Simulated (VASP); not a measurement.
# YVSe2O8 (Aem2) in VASP: electric field gradients with r2SCAN

Aim: the electric field gradients of YVSe2O8 with r2SCAN.

All numbers are computed with VASP 6.6.1; they aren't measurements. Logs are shortened: lines on timing, memory, paths and dates and some standing lists are left out, and cuts for length are marked.

### 1 The cell of the first run

Symmetry: Aem2, No. 39, orthorhombic system. Conventional cell: a = 10.744 Å, b = 7.369 Å, c = 8.110 Å, α = 90.00°, β = 90.00°, γ = 90.00°. Y (site symmetry 2) has 8 O at 2.34 to 2.45 Å and 2 Se at 3.21 Å within 3.3 Å. Within 2.2 Å of V (site symmetry 2) lie 5 O at 1.64 to 1.97 Å. Se (site symmetry m) has 3 O at 1.73 to 1.76 Å within 2.3 Å. Se (site symmetry m) has 3 O at 1.73 to 1.76 Å within 2.3 Å. Within 2.3 Å of O (site symmetry 1) lie 1 Se at 1.76 Å and 1 V at 1.97 Å. O (site symmetry 2) has 1 V at 1.64 Å within 2.2 Å. Within 2.5 Å of O (site symmetry m) lie 2 V at 1.90 Å. Within 2.4 Å of O (site symmetry m) lie 1 Se at 1.73 Å and 2 Y at 2.34 Å.

### 2 Electric field gradients, r2SCAN

Contents of POSCAR:

```
YVSe2O8
1.0
   10.7438370000      0.0000000000      0.0000000000
    0.0000000000      3.6842830000      4.0550810000
    0.0000000000     -3.6842830000      4.0550810000
Y V Se O
2 2 4 16
Direct
    0.5000000000      0.8429110000      0.8429110000
    0.5000000000      0.3429110000      0.3429110000
    0.0000000000      0.8574010000      0.8574010000
    0.0000000000      0.3574010000      0.3574010000
    0.7746420000      0.9491090000      0.4491090000
    0.2253580000      0.4491090000      0.9491090000
    0.7006450000      0.4061360000      0.9061360000
    0.2993550000      0.9061360000      0.4061360000
    0.8241050000      0.8767030000      0.7528970000
    0.1758950000      0.7528970000      0.8767030000
    0.1758950000      0.3767030000      0.2528970000
    0.8241050000      0.2528970000      0.3767030000
    0.0000000000      0.0601740000      0.0601740000
    0.0000000000      0.5601740000      0.5601740000
    0.9654790000      0.5721400000      0.0721400000
    0.0345210000      0.0721400000      0.5721400000
    0.6225030000      0.0192140000      0.5192140000
    0.3774970000      0.5192140000      0.0192140000
    0.6354510000      0.6056900000      0.1056900000
    0.3645490000      0.1056900000      0.6056900000
    0.6114920000      0.1568030000      0.0183210000
    0.3885080000      0.0183210000      0.1568030000
    0.3885080000      0.6568030000      0.5183210000
    0.6114920000      0.5183210000      0.6568030000
```

Contents of INCAR.step1:

```
SYSTEM = YVSe2O8
PREC     = Accurate       ! precision mode
ENCUT    = 520            ! plane-wave cutoff, eV
ISMEAR   = -1             ! smearing method
SIGMA    = 0.02           ! smearing width, eV
LREAL    = Auto         
LASPH    = .True.         ! aspherical terms in the spheres
NELM     = 100            ! most SCF steps
NBANDS   = 102            ! bands
GGA      = PE             ! functional
ALGO     = Normal         ! electronic algorithm
EDIFF    = 1E-4           ! SCF threshold, eV
LWAVE    = .True.         ! write WAVECAR
LCHARG   = .False.        ! write CHGCAR
```

Contents of INCAR.step2:

```
SYSTEM = YVSe2O8
PREC     = Accurate       ! precision mode
ENCUT    = 520            ! plane-wave cutoff, eV
EDIFF    = 1E-8           ! SCF threshold, eV
ISMEAR   = -1             ! smearing method
SIGMA    = 0.02           ! smearing width, eV
LREAL    = Auto         
LASPH    = .True.         ! aspherical terms in the spheres
NELM     = 100            ! most SCF steps
ALGO     = Normal         ! electronic algorithm
ISIF     = 2              ! what is computed and relaxed
LWAVE    = .False.        ! write WAVECAR
LCHARG   = .False.        ! write CHGCAR
METAGGA  = R2SCAN         ! meta-GGA
LMIXTAU  = .True.       
LEFG     = .True.       
NBANDS   = 102            ! bands
ISTART   = 1
```

Contents of KPOINTS:

```
regular mesh
0
Gamma
  2 4 4
  0 0 0
```

Potentials or basis: VASP PAW PBE potentials, release 64 (Y_sv, V_sv, Se, O).

Run with:

```bash
cat potpaw_PBE.64/Y_sv/POTCAR potpaw_PBE.64/V_sv/POTCAR potpaw_PBE.64/Se/POTCAR potpaw_PBE.64/O/POTCAR > POTCAR
cp INCAR.step1 INCAR
mpirun -np 1 vasp_std > vasp.out
cp INCAR.step2 INCAR
mpirun -np 1 vasp_std > vasp.out
```

OUTCAR:

```text
SYSTEM = YVSe2O8
   PREC = Accurate
   ENCUT = 520
   EDIFF = 1E-8
   ISMEAR = -1
   LREAL = Auto
   LASPH = .True.
   NELM = 100
   ISIF = 2
   METAGGA = R2SCAN
   ISTART = 1

 ion  position               nearest neighbor table
   1  0.500  0.843  0.843-  17 2.34  18 2.34  19 2.35  20 2.35  21 2.37  22 2.37  23 2.45  24 2.45
                             7 3.21   8 3.21   2 3.68   2 3.68   2 4.06   2 4.06
   2  0.500  0.343  0.343-  17 2.34  18 2.34  19 2.35  20 2.35  23 2.37  24 2.37  21 2.45  22 2.45
                             7 3.21   8 3.21   1 3.68   1 3.68   1 4.06   1 4.06
   3  0.000  0.857  0.857-  13 1.64  15 1.90  16 1.90  10 1.97   9 1.97  14 2.41
   4  0.000  0.357  0.357-  14 1.64  15 1.90  16 1.90  12 1.97  11 1.97  13 2.41
   5  0.775  0.949  0.449-  17 1.73  12 1.76   9 1.76
   6  0.225  0.449  0.949-  18 1.73  11 1.76  10 1.76
   7  0.701  0.406  0.906-  21 1.73  24 1.73  19 1.76   2 3.21   1 3.21
   8  0.299  0.906  0.406-  22 1.73  23 1.73  20 1.76   2 3.21   1 3.21
   9  0.824  0.877  0.753-   5 1.76   3 1.97
  10  0.176  0.753  0.877-   6 1.76   3 1.97
  11  0.176  0.377  0.253-   6 1.76   4 1.97
  12  0.824  0.253  0.377-   5 1.76   4 1.97
  13  0.000  0.060  0.060-   3 1.64   4 2.41
  14  0.000  0.560  0.560-   4 1.64   3 2.41
  15  0.965  0.572  0.072-   3 1.90   4 1.90
  16  0.035  0.072  0.572-   3 1.90   4 1.90
  17  0.623  0.019  0.519-   5 1.73   2 2.34   1 2.34
  18  0.377  0.519  0.019-   6 1.73   2 2.34   1 2.34
  19  0.635  0.606  0.106-   7 1.76   2 2.35   1 2.35
  20  0.365  0.106  0.606-   8 1.76   2 2.35   1 2.35
  21  0.611  0.157  0.018-   7 1.73   1 2.37   2 2.45
  22  0.389  0.018  0.157-   8 1.73   1 2.37   2 2.45
  23  0.389  0.657  0.518-   8 1.73   2 2.37   1 2.45
  24  0.611  0.518  0.657-   7 1.73   2 2.37   1 2.45

  LATTYP: Found a base centered orthorhombic cell.
 ALAT       =     7.3685660000
 B/A-ratio  =     1.1006431916
 C/A-ratio  =     1.4580634821

  Lattice vectors:

 A1 = (   0.0000000000,   3.6842830000,  -4.0550810000)
 A2 = (   0.0000000000,   3.6842830000,   4.0550810000)
 A3 = (  10.7438370000,   0.0000000000,   0.0000000000)

Analysis of symmetry for initial positions (statically):
=====================================================================
 Subroutine PRICEL returns:
 Original cell was already a primitive cell.

 Routine SETGRP: Setting up the symmetry group for a
 base centered orthorhombic supercell.

 Subroutine GETGRP returns: Found  4 space group operations
 (whereof  2 operations were pure point group operations)
 out of a pool of  8 trial point group operations.

The static configuration has the point symmetry C_2 .
 The point group associated with its full space group is C_2v.

Analysis of symmetry for dynamics (positions and initial velocities):
=====================================================================
 Subroutine PRICEL returns:
 Original cell was already a primitive cell.

 Routine SETGRP: Setting up the symmetry group for a
 base centered orthorhombic supercell.

 Subroutine GETGRP returns: Found  4 space group operations
 (whereof  2 operations were pure point group operations)
 out of a pool of  8 trial point group operations.

The dynamic configuration has the point symmetry C_2 .
 The point group associated with its full space group is C_2v.

 Subroutine INISYM returns: Found  4 space group operations
 (whereof  2 operations are pure point group operations),
 and found     1 'primitive' translations

----------------------------------------------------------------------------------------

                                     Primitive cell

  volume of cell :     321.0273

  direct lattice vectors                    reciprocal lattice vectors
    10.743837000  0.000000000  0.000000000     0.093076617  0.000000000  0.000000000
     0.000000000  3.684283000  4.055081000     0.000000000  0.135711616  0.123302099
     0.000000000 -3.684283000  4.055081000     0.000000000 -0.135711616  0.123302099

[... 117 lines left out ...]
   LREAL  =      T    real-space projection
   EDIFFG = 0.1E-06   stopping-criterion for IOM
   NSW    =      0    number of steps for IOM
   IBRION =     -1    ionic relax: 0-MD 1-quasi-New 2-CG
   NFREE  =      0    steps in history (QN), initial steepest desc. (CG)
   ISIF   =      2    stress and relaxation
   ISYM   =      2    0-nonsym 1-usesym 2-fastsym
   POTIM  = 0.5000    time-step for ionic-motion
   TEBEG  =    0.0;   TEEND  =   0.0 temperature during run
   PSTRESS=    0.0 pullay stress
   NELECT =     168.0000    total number of electrons
   NUPDOWN=      -1.0000    fix difference up-down
   EMIN   =  10.00;   EMAX   =-10.00  energy-range for DOS
   EFERMI =   0.00;   METHOD = LEGACY
   ISMEAR =    -1;   SIGMA  =   0.02  broadening in eV -4-tet -1-fermi 0-gaus
   EFERMI_NEDOS =   21; number of points for ismear=-14 and -15
   IALGO  =     38    algorithm
   IMIX   =      4    mixing-type and parameters
     AMIX     =   0.40;   BMIX     =  1.00
     AMIX_MAG =   1.60;   BMIX_MAG =  1.00
  volume/ion in A,a.u.               =      13.38        90.27
  Fermi-wavevector in a.u.,A,eV,Ry     =   1.319261  2.493041 23.680243  1.740449
  Thomas-Fermi vector in A             =   2.449172
   LORBIT       =      0    0 simple, 1 ext, 2 COOP (PROOUT), +10 PAW based schemes
   METAGGA = R2SCAN    functional components
   LHFCALC =     F    Hartree Fock is set to
   AEXX    =    0.0000 exact exchange contribution
   IVDW    =     0    specifies the selected vdW correction
   LEPSILON=     F    determine dielectric tensor
   LRPA    =     F    only Hartree local field effects (RPA)
 non-spin polarized calculation
  energy-cutoff  :      520.00
  volume of cell :      321.03
 maximum number of plane-waves:      8664
 NGX is ok and might be reduce to    80
   NGX = 39   NGY = 21   NGZ = 21

 number of electron     168.0000003 magnetization

 Free energy of the ion-electron system (eV)
  ---------------------------------------------------
  ext. energy  EPLUGINS =         0.00000000
  ---------------------------------------------------
  free energy    TOTEN  =      -269.52503881 eV

  energy without entropy =     -269.52503881  energy(sigma->0) =     -269.52503881

 E-fermi :   2.7670     XC(G=0): -10.6630

 val. band max:        2.1537418892   @ k =   0.0000   0.0000   0.0000
 cond. band min:       3.4284564565   @ k =   0.0000   0.5000   0.5000
 fundamental gap:      1.2747145673
 Fermi energy:         2.7670138899

 k-point     1 :       0.0000    0.0000    0.0000
  band No.  band energies     occupation
      1     -65.4910      2.00000
      2     -65.4894      2.00000
      3     -40.1189      2.00000
      4     -40.0883      2.00000
      5     -38.3063      2.00000
      6     -38.2940      2.00000
[... 1375 lines left out ...]
     95       6.6173      0.00000
     96       6.6530      0.00000
 [bands above 96 left out]

------------------------ aborting loop because EDIFF is reached ----------------------------------------

  FORCE on cell =-STRESS in cart. coord.  units (eV):
  Direction    XX          YY          ZZ          XY          YZ          ZX
  --------------------------------------------------------------------------------------
  -------------------------------------------------------------------------------------
  Total      -11.2029880    -13.1815954    -11.9435686      0.0000000      0.0000000      0.0000000
  in kB      -55.9116786    -65.7864782    -59.6077553      0.0000000      0.0000000      0.0000000
  external PRESSURE =     -60.4353040 kB  Pullay stress =       0.0000000 kB

 VOLUME and BASIS-vectors are now :
 -----------------------------------------------------------------------------
  energy-cutoff  :      520.00
  volume of cell :      321.03
      direct lattice vectors                 reciprocal lattice vectors
    10.743837000  0.000000000  0.000000000     0.093076617  0.000000000  0.000000000
     0.000000000  3.684283000  4.055081000     0.000000000  0.135711616  0.123302099
     0.000000000 -3.684283000  4.055081000     0.000000000 -0.135711616  0.123302099

 POSITION                                       TOTAL-FORCE (eV/Angst)
 -----------------------------------------------------------------------------------
      5.37192      0.00000      6.83614        -0.000000      0.000000      0.017118
      5.37192      0.00000      2.78106        -0.000000      0.000000      0.017118
      0.00000      0.00000      6.95366        -0.000000      0.000000      0.906984
      0.00000      0.00000      2.89858        -0.000000      0.000000      0.906984
      8.32263      1.84214      5.66989        -0.125502      0.000000      0.672912
      2.42121     -1.84214      5.66989         0.125502      0.000000      0.672912
[... 16 lines left out ...]
      4.17407      0.51021      4.76522        -0.185117      0.434254      0.187069
      6.56977     -0.51021      4.76522         0.185117     -0.434254      0.187069
 -----------------------------------------------------------------------------------
    total drift:                               -0.000000     -0.000000      0.034616

  FREE ENERGIE OF THE ION-ELECTRON SYSTEM (eV)
  ---------------------------------------------------
  free  energy   TOTEN  =      -269.5250388119 eV

  energy  without entropy=     -269.5250388119  energy(sigma->0) =     -269.52503881

 Electric field gradients (V/A^2)
---------------------------------------------------------------------
 ion       V_xx      V_yy      V_zz      V_xy      V_xz      V_yz
---------------------------------------------------------------------
   1       8.356   -16.611     8.255     6.228    -0.000    -0.000
   2       8.356   -16.611     8.255    -6.228    -0.000    -0.000
   3      39.714   -39.731     0.017    -2.772     0.000    -0.000
   4      39.714   -39.731     0.017     2.772    -0.000    -0.000
   5     146.560   172.605  -319.165    -0.000    80.619     0.000
   6     146.560   172.605  -319.165     0.000   -80.619     0.000
[... 16 lines left out ...]
  23      -2.385    41.949   -39.564   -99.224   -40.188    39.840
  24      -2.385    41.949   -39.564   -99.224    40.188   -39.840
---------------------------------------------------------------------

 Electric field gradients after diagonalization (V/A^2)
 (convention: |V_zz| > |V_xx| > |V_yy|)
----------------------------------------------------------------------
 ion       V_xx      V_yy      V_zz     asymmetry (V_yy - V_xx)/ V_zz
----------------------------------------------------------------------
   1       9.823     8.255   -18.078       0.087
   2       9.823     8.255   -18.078       0.087
   3      39.811     0.017   -39.828       0.999
   4      39.811     0.017   -39.828       0.999
   5     172.605   160.121  -332.725       0.038
   6     172.605   160.121  -332.725       0.038
[... 16 lines left out ...]
  23     -83.356   -55.800   139.156       0.198
  24     -83.356   -55.800   139.156       0.198
----------------------------------------------------------------------

           NMR quadrupolar parameters

 Cq : quadrupolar parameter    Cq=e*Q*V_zz/h
 eta: asymmetry parameters     (V_yy - V_xx)/ V_zz
 Q  : nuclear electric quadrupole moment in mb (millibarn)
----------------------------------------------------------------------
 ion       Cq(MHz)       eta       Q (mb)
----------------------------------------------------------------------
   1      -0.044       0.087       1.000
   2      -0.044       0.087       1.000
   3      -0.096       0.999       1.000
   4      -0.096       0.999       1.000
   5      -0.805       0.038       1.000
   6      -0.805       0.038       1.000
[... 16 lines left out ...]
  23       0.336       0.198       1.000
  24       0.336       0.198       1.000
----------------------------------------------------------------------
```

Wall time 29 min (1 thread of AMD EPYC 9R45 (Zen 5), shared host); peak memory 0.58 GiB.

Results:

```yaml
Free_energy: -269.5250 eV
Pressure: -6.0 GPa
Largest_force: 1.192 eV/Å
Band_gap_on_the_k_mesh: 1.27 eV (least direct gap 1.29 eV)
Largest_electric_field_gradient_by_atom: Y -18.1; V -39.8; Se -332.7, -355.1 (each value once); O +139.5, -21.9, -69.0, +155.5, +146.2, +139.2 (each value once) V/Å²
```

Forces in eV/Å, atoms in the order of the input:
```
Y    0.000  0.000  0.017
Y    0.000  0.000  0.017
V    0.000  0.000  0.907
V    0.000  0.000  0.907
Se  -0.126  0.000  0.673
Se   0.126  0.000  0.673
Se  -0.705  0.000  0.084
Se   0.705  0.000  0.084
O    0.125  0.409 -0.214
O   -0.125 -0.409 -0.214
O   -0.125  0.409 -0.214
O    0.125 -0.409 -0.214
O    0.000  0.000 -1.192
O    0.000  0.000 -1.192
O    0.271  0.000  0.072
O   -0.271  0.000  0.072
O    0.432  0.000  0.018
O   -0.432  0.000  0.018
O    0.005  0.000 -0.524
O   -0.005  0.000 -0.524
O    0.185  0.434  0.187
O   -0.185 -0.434  0.187
O   -0.185  0.434  0.187
O    0.185 -0.434  0.187
```

Stress tensor (GPa, compression positive):
```
-5.59  0.00  0.00
 0.00 -6.58  0.00
 0.00  0.00 -5.96
```

Levels at points of the mesh, in eV from the valence-band top:
```csv
k point,band 80,band 81,band 82,band 83,band 84,band 85,band 86,band 87,band 88,band 89
"(0.00, 0.00, 0.00)",-1.10,-1.06,-1.00,-0.68,0.00,1.29,2.34,2.39,2.59,2.83
"(0.50, 0.00, 0.00)",-1.07,-1.06,-0.92,-0.78,0.00,1.30,2.37,2.39,2.59,2.82
"(0.00, 0.50, 0.00)",-1.18,-0.99,-0.99,-0.65,-0.65,1.87,1.87,2.50,2.50,2.68
"(0.50, 0.50, 0.00)",-1.16,-0.99,-0.99,-0.65,-0.65,1.87,1.87,2.50,2.50,2.69
"(0.00, 0.50, 0.50)",-1.29,-1.24,-1.19,-0.85,-0.67,1.27,2.35,2.45,2.81,2.95
"(0.50, 0.50, 0.50)",-1.23,-1.20,-0.93,-0.92,-0.84,1.29,2.35,2.45,2.78,2.95
```

Electric field gradients, principal values (V/Å²):
```
atom    least   middle  greatest (by size)
 1 Y    8.255    9.823             -18.078
 2 Y    8.255    9.823             -18.078
 3 V    0.017   39.811             -39.828
 4 V    0.017   39.811             -39.828
5 Se  160.121  172.605            -332.725
6 Se  160.121  172.605            -332.725
7 Se  161.385  193.700            -355.085
8 Se  161.385  193.700            -355.085
 9 O  -42.634  -96.914             139.548
10 O  -42.634  -96.914             139.548
11 O  -42.634  -96.914             139.548
12 O  -42.634  -96.914             139.548
13 O    6.423   15.475             -21.898
14 O    6.423   15.475             -21.898
15 O   25.029   43.956             -68.984
16 O   25.029   43.956             -68.984
17 O  -63.881  -91.599             155.479
18 O  -63.881  -91.599             155.479
19 O  -65.947  -80.209             146.156
20 O  -65.947  -80.209             146.156
21 O  -55.800  -83.356             139.156
22 O  -55.800  -83.356             139.156
23 O  -55.800  -83.356             139.156
24 O  -55.800  -83.356             139.156
```

Caveat: without QUAD_EFG the Cq values of the log hold for a quadrupole moment of 1 mb, not for the nuclei; the PAW data sets were made with another functional, which shifts forces and pressure a little. A k mesh can miss the band edges.
